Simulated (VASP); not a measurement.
# Al₂O₃: restarted molecular dynamics, 2 variants

Al₂O₃, P-6m2 (no. 187), 10 atoms in the cell. PBE, molecular dynamics; PAW potentials Al, O (PBE set).

| Restart from | Temperature at the end (K) | The same without a restart (K) | Potential energy at the end (eV/atom) | The same without a restart (eV/atom) | Electronic steps in the first step after the restart | Time (s) |
|---|---|---|---|---|---|---|
| CONTCAR with velocities, WAVECAR read | 535.0 | 535.0 | -7.23900 | -7.23902 | 4 | 155 |
| CONTCAR with velocities, no WAVECAR | 535.0 | 535.0 | -7.23900 | -7.23902 | 16 | 148 |

Limits: 60 fs of 10 atoms are too short for converged averages; the cell is only 2.9 Å across, so each atom moves in step with near copies of itself.

## Input of the first row

INCAR.step1:
```
SYSTEM = Al2O3
GGA = PE ; PREC = Normal
ENCUT = 400 ; EDIFF = 1E-6
NELMIN = 4 ; NELM = 60
ALGO = Normal ; LREAL = Auto
LASPH = .TRUE. ; ISMEAR = 0
SIGMA = 0.05 ; ISYM = 0
LWAVE = .TRUE. ; LCHARG = .FALSE.
IBRION = 0 ; NSW = 30
POTIM = 1.0 ; TEBEG = 1000
ISIF = 2 ; RANDOM_SEED = 83001 0 0
MDALGO = 1 ; ANDERSEN_PROB = 0.0
KPAR = 2
```

INCAR.step2, as INCAR.step1 but for:
```
- LWAVE = .TRUE.
+ LWAVE = .FALSE.
```

KPOINTS:
```
k-points
0
Monkhorst-Pack
  4 2 1
```

POSCAR.step1:
```
Al2O3
1.0
    2.8843249483      0.0000000000      0.0000000000
    0.0000000000      4.9957973560      0.0000000000
    0.0000000000      0.0000000000      9.3367544600
Al O
4 6
Direct
    0.0000000000      0.0000000000      0.8500076700
    0.5000000000      0.5000000000      0.8500076700
    0.0000000000      0.0000000000      0.1499923300
    0.5000000000      0.5000000000      0.1499923300
    0.0000000000      0.3333333334      0.7776830800
    0.5000000000      0.8333333333      0.7776830800
    0.5000000000      0.1666666666      0.0000000000
    0.0000000001      0.6666666666      0.0000000000
    0.0000000000      0.3333333334      0.2223169200
    0.5000000000      0.8333333333      0.2223169200
```

Commands (each step's output is kept before the next begins):
```
cat potpaw_PBE.64/Al/POTCAR potpaw_PBE.64/O/POTCAR > POTCAR
cp INCAR.step1 INCAR
cp POSCAR.step1 POSCAR
mpirun -np 2 vasp_std > vasp.out
cp CONTCAR POSCAR
cp INCAR.step2 INCAR
mpirun -np 2 vasp_std > vasp.out
```

Changes of the last row against the first:
```
(step 1)
- LWAVE = True
+ LWAVE = False
```

VASP 6.6.1 took 155 s on 2 cores (AMD EPYC 7R43 (Zen 3)), a shared host.
